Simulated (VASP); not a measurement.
Crystal: AsP.

```
CELL_PARAMETERS angstrom
1.84263 1.06384 3.32627
-1.84263 1.06384 3.32627
0.00000 -2.12769 3.32627
ATOMIC_POSITIONS crystal
P 0.77584 0.73388 0.81440
As 0.22416 0.26612 0.18560
```

The cell comes from a database or a generator and needn't be the stable form of this composition.

The cell isn't the ideal one: all As atoms moved 0.3 Å in one direction.

| Quantity | Value |
| --- | --- |
| Program | VASP 6.6.1 |
| Task | relaxation of cell and atoms |
| Functional | PBE |
| Potentials or basis | VASP PAW PBE potentials, release 64 (P, As) |
| Cutoff | 600 eV |
| k mesh | 9 × 9 × 9 |
| Occupations | gaussian, width 0.05 eV |
| Spin | no spin polarisation |

At the start: pressure 4.0 GPa; volume 19.56 Å³/atom.

**Question.** How do energy, volume and symmetry change on relaxing?

**Answer.** Over 23 steps the energy falls by 117.9 meV/atom and the volume is 19.67 Å³/atom (+0.6 %); space group R3m (No. 160, to 0.05 Å).

Step by step:
| step | energy change (eV) | largest force (eV/Å) | pressure (GPa) | volume (Å³) |
| --- | --- | --- | --- | --- |
| 1 | 0.0000 | 2.0427 | 3.97 | 39.12 |
| 2 | -0.0909 | 0.7677 | -5.13 | 41.84 |
| 3 | -0.1647 | 0.4057 | -2.47 | 40.63 |
| 4 | -0.1648 | 0.4173 | -2.36 | 40.59 |
| 5 | -0.2043 | 0.2376 | -0.25 | 39.28 |
| 6 | -0.2096 | 0.1342 | 0.97 | 38.62 |
| 7 | -0.2203 | 0.1471 | 0.20 | 38.90 |
| 8 | -0.2205 | 0.1513 | 0.09 | 38.94 |
| 9 | -0.2245 | 0.1000 | -0.11 | 39.08 |
| 10 | -0.2276 | 0.1404 | -0.36 | 39.33 |
| 11 | -0.2306 | 0.1152 | -0.10 | 39.27 |
| 12 | -0.2324 | 0.0960 | 0.33 | 39.18 |
| 13 | -0.2339 | 0.0465 | 0.05 | 39.32 |
| 14 | -0.2344 | 0.0411 | -0.19 | 39.46 |
| 15 | -0.2351 | 0.0430 | 0.03 | 39.39 |
| 16 | -0.2351 | 0.0466 | 0.07 | 39.37 |
| 17 | -0.2354 | 0.0327 | 0.01 | 39.40 |
| 18 | -0.2357 | 0.0162 | -0.11 | 39.45 |
| 19 | -0.2358 | 0.0182 | 0.05 | 39.36 |
| 20 | -0.2358 | 0.0187 | 0.08 | 39.34 |
| 21 | -0.2358 | 0.0144 | -0.03 | 39.35 |
| 22 | -0.2358 | 0.0114 | -0.01 | 39.35 |
| 23 | -0.2358 | 0.0044 | -0.01 | 39.34 |

Final structure:
```
P As
1.0
     1.83349    1.06020    3.38068
    -1.83415    1.06096    3.37836
    -0.00243   -2.11367    3.37781
P As
1 1
Direct
  0.77346 0.77333 0.77282
  0.22654 0.22667 0.22718
```

The PBE cell relaxation behind this (2 atoms in its input) took 11 min of wall time on one MPI rank of AMD EPYC 9R45 (Zen 5). Command: `mpirun -np 1 vasp_std > vasp.out`. The host was shared, so the time is rough.
